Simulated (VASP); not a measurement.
# K2Pt (Immm) in VASP: further runs

One crystal, K2Pt, is run at these levels: r2SCAN; tasks: single point.

All numbers are computed with VASP 6.6.1; they aren't measurements. Logs are shortened: lines on timing, memory, paths and dates and some standing lists are left out, and cuts for length are marked.

### 1 The cell of the first run

It takes space group Immm (No. 71, orthorhombic). Conventional cell: a = 5.314 Å, b = 5.381 Å, c = 7.563 Å, α = 90.00°, β = 90.00°, γ = 90.00°. Around K (site symmetry mm2) lie 4 Pt at 3.26 to 3.29 Å. Pt (site symmetry mmm) is surrounded by 8 K at 3.26 to 3.29 Å.

The cell comes from a database or a generator and needn't be the stable form of this composition.

### 2 Single point, r2SCAN (strain +0.0125 x Voigt [0, 0, 0, 1, 0, 0], atoms carried along)

Contents of POSCAR:

```
K2Pt
1.0
    0.0000000000      3.8050972846      3.8050972846
    3.7814631400      0.0236341446      3.7814631400
    3.7814631400      3.7814631400      0.0236341446
K Pt
2 1
Direct
    0.7500000000      0.7500000000      0.7500000000
    0.2500000000      0.2500000000      0.2500000000
    0.0000000000      0.0000000000      0.0000000000
```

Contents of INCAR.step1:

```
SYSTEM = K2Pt
PREC = Accurate
ENCUT = 520
ISMEAR = 0
SIGMA = 0.05
LREAL = .FALSE.
LASPH = .TRUE.
NELM = 100
NBANDS = 21
GGA = PE
ALGO = Normal
EDIFF = 1E-4
LWAVE = .TRUE.
LCHARG = .FALSE.
```

Contents of INCAR.step2:

```
SYSTEM = K2Pt
PREC = Accurate
ENCUT = 520
EDIFF = 1E-6
ISMEAR = 0
SIGMA = 0.05
LREAL = .FALSE.
LASPH = .TRUE.
NELM = 100
ALGO = Normal
ISIF = 2
LWAVE = .FALSE.
LCHARG = .TRUE.
METAGGA = R2SCAN
LMIXTAU = .TRUE.
LELF = .TRUE.
LVHAR = .TRUE.
NBANDS = 21
ISTART = 1
```

Contents of KPOINTS:

```
Automatic mesh
0
G
  6 6 6
  0 0 0
```

Potentials or basis: VASP PAW PBE potentials, release 64 (K_sv, Pt).

Started as:

```sh
cat potpaw_PBE.64/K_sv/POTCAR potpaw_PBE.64/Pt/POTCAR > POTCAR
cp INCAR.step1 INCAR
mpirun -np 1 vasp_std > vasp.out
cp INCAR.step2 INCAR
mpirun -np 1 vasp_std > vasp.out
```

OUTCAR:

```text
SYSTEM = K2Pt
   PREC = Accurate
   ENCUT = 520
   EDIFF = 1E-6
   ISMEAR = 0
   LREAL = .FALSE.
   LASPH = .TRUE.
   NELM = 100
   ISIF = 2
   METAGGA = R2SCAN
   ISTART = 1

 ion  position               nearest neighbor table
   1  0.750  0.750  0.750-   3 3.26   3 3.26   3 3.29   3 3.29   2 3.78   2 3.78   2 3.78   2 3.78
                             2 3.78   2 3.78
   2  0.250  0.250  0.250-   3 3.26   3 3.26   3 3.29   3 3.29   1 3.78   1 3.78   1 3.78   1 3.78
                             1 3.78   1 3.78
   3  0.000  0.000  0.000-   1 3.26   1 3.26   2 3.26   2 3.26   2 3.29   1 3.29   1 3.29   2 3.29

  LATTYP: Found a body centered orthorhombic cell.
 ALAT       =     5.3143727304
 B/A-ratio  =     1.0125786163
 C/A-ratio  =     1.4231079873

  Lattice vectors:

 A1 = (  -3.7814631400,   3.7814631400,   0.0236341446)
 A2 = (  -3.7814631400,  -3.7814631400,  -0.0236341446)
 A3 = (   3.7814631400,   0.0236341446,   3.7814631400)

Analysis of symmetry for initial positions (statically):
=====================================================================
 Subroutine PRICEL returns:
 Original cell was already a primitive cell.

 Routine SETGRP: Setting up the symmetry group for a
 body centered orthorhombic supercell.

 Subroutine GETGRP returns: Found  8 space group operations
 (whereof  8 operations were pure point group operations)
 out of a pool of  8 trial point group operations.

The static configuration has the point symmetry D_2h.

Analysis of symmetry for dynamics (positions and initial velocities):
=====================================================================
 Subroutine PRICEL returns:
 Original cell was already a primitive cell.

 Routine SETGRP: Setting up the symmetry group for a
 body centered orthorhombic supercell.

 Subroutine GETGRP returns: Found  8 space group operations
 (whereof  8 operations were pure point group operations)
 out of a pool of  8 trial point group operations.

The dynamic configuration has the point symmetry D_2h.

 Subroutine INISYM returns: Found  8 space group operations
 (whereof  8 operations are pure point group operations),
 and found     1 'primitive' translations

----------------------------------------------------------------------------------------

                                     Primitive cell

  volume of cell :     108.1416

  direct lattice vectors                    reciprocal lattice vectors
     0.000000000  3.805097285  3.805097285    -0.132223952  0.131402685  0.131402685
     3.781463140  0.023634145  3.781463140     0.132223952 -0.133055549  0.133055549
     3.781463140  3.781463140  0.023634145     0.132223952  0.133055549 -0.133055549

  length of vectors
     5.381220186  5.347848683  5.347848683     0.228071271  0.229979851  0.229979851

  position of ions in fractional coordinates (direct lattice)
     0.750000000  0.750000000  0.750000000
     0.250000000  0.250000000  0.250000000
     0.000000000  0.000000000  0.000000000

  ion indices of the primitive-cell ions
   primitive index   ion index
                 1           1
                 2           2
                 3           3

----------------------------------------------------------------------------------------

 KPOINTS: Automatic mesh

Automatic generation of k-mesh.
 Grid dimensions read from file:
 generate k-points for:    6    6    6

 Generating k-lattice:

  Cartesian coordinates                     Fractional coordinates (reciprocal lattice)
    -0.022037325  0.021900448  0.021900448     0.166666667  0.000000000  0.000000000
     0.022037325 -0.022175925  0.022175925     0.000000000  0.166666667 -0.000000000
     0.022037325  0.022175925 -0.022175925     0.000000000 -0.000000000  0.166666667

  Length of vectors
     0.038011879  0.038329975  0.038329975

  Shift w.r.t. Gamma in fractional coordinates (k-lattice)
     0.000000000  0.000000000  0.000000000

 Subroutine IBZKPT returns following result:
 ===========================================

 Found     46 irreducible k-points:

 Following reciprocal coordinates:
            Coordinates               Weight
  0.000000  0.000000  0.000000      1.000000
  0.166667  0.000000  0.000000      4.000000
  0.333333  0.000000  0.000000      4.000000
  0.500000  0.000000  0.000000      2.000000
  0.000000  0.166667 -0.000000      4.000000
  0.166667  0.166667 -0.000000      4.000000
[... 16 lines left out ...]
  0.500000  0.166667  0.166667      4.000000
 -0.333333  0.166667  0.166667      4.000000
 [... further k-points ...]
   k-points           NKPTS =     46   k-points in BZ     NKDIM =     46   number of bands    NBANDS=     21
   number of dos      NEDOS =    301   number of ions     NIONS =      3
   total plane-waves  NPLWV =  64000
   dimension x,y,z NGX =    40 NGY =   40 NGZ =   40
   dimension x,y,z NGXF=    80 NGYF=   80 NGZF=   80
   ions per type =               2   1
   NGX,Y,Z   is equivalent  to a cutoff of  12.36, 12.43, 12.43 a.u.
   NGXF,Y,Z  is equivalent  to a cutoff of  24.71, 24.87, 24.87 a.u.
 SYSTEM =  K2Pt
   PREC   = accura    normal or accurate (medium, high low for compatibility)
   ISTART =      1    job   : 0-new  1-cont  2-samecut
   ICHARG =      0    charge: 1-file 2-atom 10-const
   ISPIN  =      1    spin polarized calculation?
   LNONCOLLINEAR =      F non collinear calculations
   LSORBIT =      F    spin-orbit coupling
   LASPH  =      T    aspherical Exc in radial PAW
   ENCUT  =  520.0 eV  38.22 Ry    6.18 a.u.  10.01  9.94  9.94*2*pi/ulx,y,z
   NELM   =    100;   NELMIN=  2; NELMDL=  0     # of ELM steps
   EDIFF  = 0.1E-05   stopping-criterion for ELM
   LREAL  =      F    real-space projection
   EDIFFG = 0.1E-04   stopping-criterion for IOM
   NSW    =      0    number of steps for IOM
   IBRION =     -1    ionic relax: 0-MD 1-quasi-New 2-CG
   NFREE  =      0    steps in history (QN), initial steepest desc. (CG)
   ISIF   =      2    stress and relaxation
   ISYM   =      2    0-nonsym 1-usesym 2-fastsym
   POTIM  = 0.5000    time-step for ionic-motion
   TEBEG  =    0.0;   TEEND  =   0.0 temperature during run
   PSTRESS=    0.0 pullay stress
   NELECT =      28.0000    total number of electrons
   NUPDOWN=      -1.0000    fix difference up-down
   EMIN   =  10.00;   EMAX   =-10.00  energy-range for DOS
   EFERMI =   0.00;   METHOD = LEGACY
   ISMEAR =     0;   SIGMA  =   0.05  broadening in eV -4-tet -1-fermi 0-gaus
   EFERMI_NEDOS =   21; number of points for ismear=-14 and -15
   IALGO  =     38    algorithm
   IMIX   =      4    mixing-type and parameters
     AMIX     =   0.40;   BMIX     =  1.00
     AMIX_MAG =   1.60;   BMIX_MAG =  1.00
  volume/ion in A,a.u.               =      36.05       243.26
  Fermi-wavevector in a.u.,A,eV,Ry     =   1.043430  1.971797 14.813289  1.088746
  Thomas-Fermi vector in A             =   2.178139
   LORBIT       =      0    0 simple, 1 ext, 2 COOP (PROOUT), +10 PAW based schemes
   METAGGA = R2SCAN    functional components
   LHFCALC =     F    Hartree Fock is set to
   AEXX    =    0.0000 exact exchange contribution
   IVDW    =     0    specifies the selected vdW correction
   LEPSILON=     F    determine dielectric tensor
   LRPA    =     F    only Hartree local field effects (RPA)
 non-spin polarized calculation
 Gauss-broadening in eV      SIGMA  =   0.05
  energy-cutoff  :      520.00
  volume of cell :      108.14
 maximum number of plane-waves:      2926
   NGX = 21   NGY = 19   NGZ = 19

 number of electron      28.0000004 magnetization

 Free energy of the ion-electron system (eV)
  ---------------------------------------------------
  ext. energy  EPLUGINS =         0.00000000
  ---------------------------------------------------
  free energy    TOTEN  =       -63.61553140 eV

  energy without entropy =      -63.61553140  energy(sigma->0) =      -63.61553140

 E-fermi :   0.5119     XC(G=0):  -7.9969

 val. band max:        0.2493124298   @ k =   0.0000   0.5000   0.5000
 cond. band min:       1.7672762951   @ k =   0.5000   0.0000   0.0000
 fundamental gap:      1.5179638653
 Fermi energy:         0.5119224098

 k-point     1 :       0.0000    0.0000    0.0000
  band No.  band energies     occupation
      1     -30.9245      2.00000
      2     -30.8615      2.00000
      3     -13.7558      2.00000
      4     -13.7533      2.00000
      5     -13.7507      2.00000
      6     -13.5420      2.00000
[... 13 lines left out ...]
     20       6.5767      0.00000
     21       9.8072      0.00000

 k-point     2 :       0.1667    0.0000    0.0000
  band No.  band energies     occupation
      1     -30.9200      2.00000
      2     -30.8656      2.00000
      3     -13.7436      2.00000
      4     -13.7404      2.00000
      5     -13.7376      2.00000
      6     -13.5638      2.00000
[... 13 lines left out ...]
     20       7.0112      0.00000
     21       8.6644      0.00000

 k-point     3 :       0.3333    0.0000    0.0000
  band No.  band energies     occupation
      1     -30.9082      2.00000
      2     -30.8768      2.00000
      3     -13.7135      2.00000
      4     -13.7036      2.00000
      5     -13.7014      2.00000
      6     -13.6163      2.00000
[... 13 lines left out ...]
     20       7.2183      0.00000
     21       7.7631      0.00000
[... 457 lines left out ...]
 k-point    23 :       0.5000    0.1667    0.1667
  band No.  band energies     occupation
      1     -30.9014      2.00000
      2     -30.8833      2.00000
      3     -13.7764      2.00000
      4     -13.6839      2.00000
      5     -13.6624      2.00000
      6     -13.6438      2.00000
[... 13 lines left out ...]
     20       7.3824      0.00000
     21       7.7126      0.00000

 k-point    24 :      -0.3333    0.1667    0.1667
  band No.  band energies     occupation
      1     -30.8974      2.00000
      2     -30.8871      2.00000
      3     -13.7512      2.00000
      4     -13.7306      2.00000
      5     -13.7164      2.00000
      6     -13.5899      2.00000
[... 13 lines left out ...]
     20       7.5382      0.00000
     21       7.6200      0.00000

 [... further k-points ...]

------------------------ aborting loop because EDIFF is reached ----------------------------------------

  FORCE on cell =-STRESS in cart. coord.  units (eV):
  Direction    XX          YY          ZZ          XY          YZ          ZX
  --------------------------------------------------------------------------------------
  -------------------------------------------------------------------------------------
  Total       -0.0324150     -0.0328746     -0.0328746     -0.0000000     -0.0792974      0.0000000
  in kB       -0.4802464     -0.4870561     -0.4870561     -0.0000000     -1.1748347      0.0000000
  external PRESSURE =      -0.4847862 kB  Pullay stress =       0.0000000 kB

 VOLUME and BASIS-vectors are now :
 -----------------------------------------------------------------------------
  energy-cutoff  :      520.00
  volume of cell :      108.14
      direct lattice vectors                 reciprocal lattice vectors
     0.000000000  3.805097285  3.805097285    -0.132223952  0.131402685  0.131402685
     3.781463140  0.023634145  3.781463140     0.132223952 -0.133055549  0.133055549
     3.781463140  3.781463140  0.023634145     0.132223952  0.133055549 -0.133055549

 POSITION                                       TOTAL-FORCE (eV/Angst)
 -----------------------------------------------------------------------------------
      5.67219      5.70765      5.70765         0.016839      0.000000      0.000000
      1.89073      1.90255      1.90255        -0.016839     -0.000000     -0.000000
      0.00000      0.00000      0.00000        -0.000000      0.000000      0.000000
 -----------------------------------------------------------------------------------
    total drift:                               -0.000000     -0.000000      0.000000

  FREE ENERGIE OF THE ION-ELECTRON SYSTEM (eV)
  ---------------------------------------------------
  free  energy   TOTEN  =       -63.6155313981 eV

  energy  without entropy=      -63.6155313981  energy(sigma->0) =      -63.61553140
```

Wall time 6.8 min (1 thread of AMD EPYC 7R13 (Zen 3), shared host); peak memory 0.28 GiB.

Results:

```
Free energy            : -63.6155 eV
Pressure               : 0.0 GPa
Largest force          : 0.017 eV/Å
Band gap on the k mesh : 1.52 eV, indirect (least direct gap 1.58 eV)
```

Forces on the atoms (eV/Å):
```
K    0.017  0.000  0.000
K   -0.017  0.000  0.000
Pt   0.000  0.000  0.000
```

Caveat: the PAW data sets were made with another functional, which shifts forces and pressure a little; spin-orbit coupling is left out, which moves the levels of the heavy elements. A k mesh can miss the band edges.

### 3 Single point, r2SCAN (strain +0.0075 x Voigt [0, 0, 0, 1, 0, 0], atoms carried along)

Contents of POSCAR:

```
K2Pt
1.0
    0.0000000000      3.7956436268      3.7956436268
    3.7814631400      0.0141804868      3.7814631400
    3.7814631400      3.7814631400      0.0141804868
K Pt
2 1
Direct
    0.7500000000      0.7500000000      0.7500000000
    0.2500000000      0.2500000000      0.2500000000
    0.0000000000      0.0000000000      0.0000000000
```

Contents of INCAR.step1:

```
PREC = Accurate ; ENCUT = 520
ISMEAR = 0 ; SIGMA = 0.05
LREAL = False ; LASPH = True
NELM = 100 ; NBANDS = 21
GGA = PE ; ALGO = Normal
EDIFF = 1E-4 ; LWAVE = True
LCHARG = False
```

Contents of INCAR.step2:

```
PREC = Accurate ; ENCUT = 520
EDIFF = 1E-6 ; ISMEAR = 0
SIGMA = 0.05 ; LREAL = False
LASPH = True ; NELM = 100
ALGO = Normal ; ISIF = 2
LWAVE = False ; LCHARG = True
METAGGA = R2SCAN ; LMIXTAU = True
LELF = True ; LVHAR = True
NBANDS = 21 ; ISTART = 1
```

Contents of KPOINTS:

```
Automatic mesh
0
Gamma
  6 6 6
```

Potentials or basis: VASP PAW PBE potentials, release 64 (K_sv, Pt).

Started as:

```sh
cat potpaw_PBE.64/K_sv/POTCAR potpaw_PBE.64/Pt/POTCAR > POTCAR
cp INCAR.step1 INCAR
mpirun -np 1 vasp_std > vasp.out
cp INCAR.step2 INCAR
mpirun -np 1 vasp_std > vasp.out
```

Wall time 6.3 min (1 thread of AMD EPYC 7R13 (Zen 3), shared host); peak memory 0.28 GiB.

Results (log left out):

- Free energy: -63.6158 eV
- Pressure: -0.1 GPa
- Largest force: 0.010 eV/Å
- Band gap on the k mesh: 1.52 eV, indirect (least direct gap 1.59 eV)

Forces on the atoms (eV/Å):
```
K    0.010  0.000  0.000
K   -0.010  0.000  0.000
Pt   0.000  0.000  0.000
```

Stress tensor (GPa, compression positive):
```
-0.05  0.00  0.00
 0.00 -0.05 -0.07
 0.00 -0.07 -0.05
```

Levels at points of the mesh, in eV from the valence-band top:
```csv
k point,band 12,band 13,band 14,band 15,band 16,band 17
"(0.00, 0.00, 0.00)",-0.06,-0.05,-0.05,3.72,3.75,3.77
"(0.50, 0.00, 0.00)",-0.13,-0.06,-0.06,1.52,4.43,4.46
"(0.00, 0.50, 0.00)",-0.13,-0.06,-0.06,1.55,4.42,4.44
"(0.50, 0.50, 0.00)",-0.05,-0.05,0.00,1.88,3.95,4.41
"(0.00, 0.50, 0.50)",-0.05,-0.05,0.00,1.88,3.94,4.37
```

Caveat: the PAW data sets were made with another functional, which shifts forces and pressure a little; spin-orbit coupling is left out, which moves the levels of the heavy elements. A k mesh can miss the band edges.

### 4 Single point, r2SCAN (strain -0.0200 x Voigt [0, 0, 0, 1, 0, 0], atoms carried along)

Contents of POSCAR:

```
K2Pt
1.0
    0.0000000000      3.7436485086      3.7436485086
    3.7814631400     -0.0378146314      3.7814631400
    3.7814631400      3.7814631400     -0.0378146314
K Pt
2 1
Direct
    0.7500000000      0.7500000000      0.7500000000
    0.2500000000      0.2500000000      0.2500000000
    0.0000000000      0.0000000000      0.0000000000
```

Contents of INCAR.step1:

```
PREC = Accurate
ENCUT = 520
ISMEAR = 0
SIGMA = 0.05
LREAL = F
LASPH = T
NELM = 100
NBANDS = 21
GGA = PE
ALGO = Normal
EDIFF = 1E-4
LWAVE = T
LCHARG = F
```

Contents of INCAR.step2:

```
PREC = Accurate
ENCUT = 520
EDIFF = 1E-6
ISMEAR = 0
SIGMA = 0.05
LREAL = F
LASPH = T
NELM = 100
ALGO = Normal
ISIF = 2
LWAVE = F
LCHARG = F
METAGGA = R2SCAN
LMIXTAU = T
NBANDS = 21
ISTART = 1
```

Contents of KPOINTS:

```
regular mesh
0
Gamma
  6 6 6
```

Started as:

```sh
cat potpaw_PBE.64/K_sv/POTCAR potpaw_PBE.64/Pt/POTCAR > POTCAR
cp INCAR.step1 INCAR
mpirun -np 1 vasp_std > vasp.out
cp INCAR.step2 INCAR
mpirun -np 1 vasp_std > vasp.out
```

Run time: 9.2 min. Hardware: 1 thread of AMD EPYC 7R13 (Zen 3), shared host; peak memory 0.28 GiB.

It converged, with:

| Quantity | Value |
| --- | --- |
| Free energy | -63.6148 eV |
| Pressure | 0.0 GPa |
| Largest force | 0.027 eV/Å |
| Band gap on the k mesh | 1.51 eV, indirect (least direct gap 1.57 eV) |

Forces in eV/Å, atoms in the order of the input:
```
K   -0.027  0.000  0.000
K    0.027  0.000  0.000
Pt   0.000  0.000  0.000
```

Stress tensor (GPa, compression positive):
```
-0.04  0.00  0.00
 0.00 -0.04  0.19
 0.00  0.19 -0.04
```

Levels at points of the mesh, in eV from the valence-band top:
| k point | band 10 | band 11 | band 12 | band 13 | band 14 | band 15 | band 16 | band 17 | band 18 | band 19 |
| --- | --- | --- | --- | --- | --- | --- | --- | --- | --- | --- |
| (0.00, 0.00, 0.00) | -0.19 | -0.19 | -0.06 | -0.05 | -0.05 | 3.68 | 3.75 | 3.82 | 5.70 | 6.33 |
| (0.50, 0.00, 0.00) | -0.16 | -0.14 | -0.13 | -0.06 | -0.06 | 1.56 | 4.38 | 4.45 | 6.45 | 6.46 |
| (0.00, 0.50, 0.00) | -0.16 | -0.14 | -0.13 | -0.06 | -0.06 | 1.51 | 4.42 | 4.50 | 6.49 | 6.50 |
| (0.50, 0.50, 0.00) | -0.35 | -0.31 | -0.05 | -0.05 | 0.00 | 1.88 | 3.95 | 4.41 | 4.41 | 6.23 |
| (0.00, 0.50, 0.50) | -0.35 | -0.31 | -0.05 | -0.05 | 0.00 | 1.88 | 3.94 | 4.31 | 4.52 | 6.24 |

Caveat: the PAW data sets were made with another functional, which shifts forces and pressure a little; spin-orbit coupling is left out, which moves the levels of the heavy elements. A k mesh can miss the band edges.

### 5 Summary

```tsv
cell	gap on the mesh (eV)	pressure (GPa)	largest force (eV/Å)
strain +0.0125 x Voigt [0, 0, 0, 1, 0, 0], atoms carried along	1.52	0.0	0.02
strain +0.0075 x Voigt [0, 0, 0, 1, 0, 0], atoms carried along	1.52	-0.1	0.01
strain -0.0200 x Voigt [0, 0, 0, 1, 0, 0], atoms carried along	1.51	0.0	0.03
```

Alike in all rows: task single point; level r2SCAN; potentials or basis VASP PAW PBE potentials, release 64 (K_sv, Pt); no spin polarisation; k mesh 6 × 6 × 6; cutoff (eV) 520; smearing gaussian 0.05 eV.

Caveats: the PAW data sets were made with another functional, which shifts forces and pressure a little; spin-orbit coupling is left out, which moves the levels of the heavy elements.

Total energies depend on the potentials used, so only differences within one code and one set of settings carry meaning.
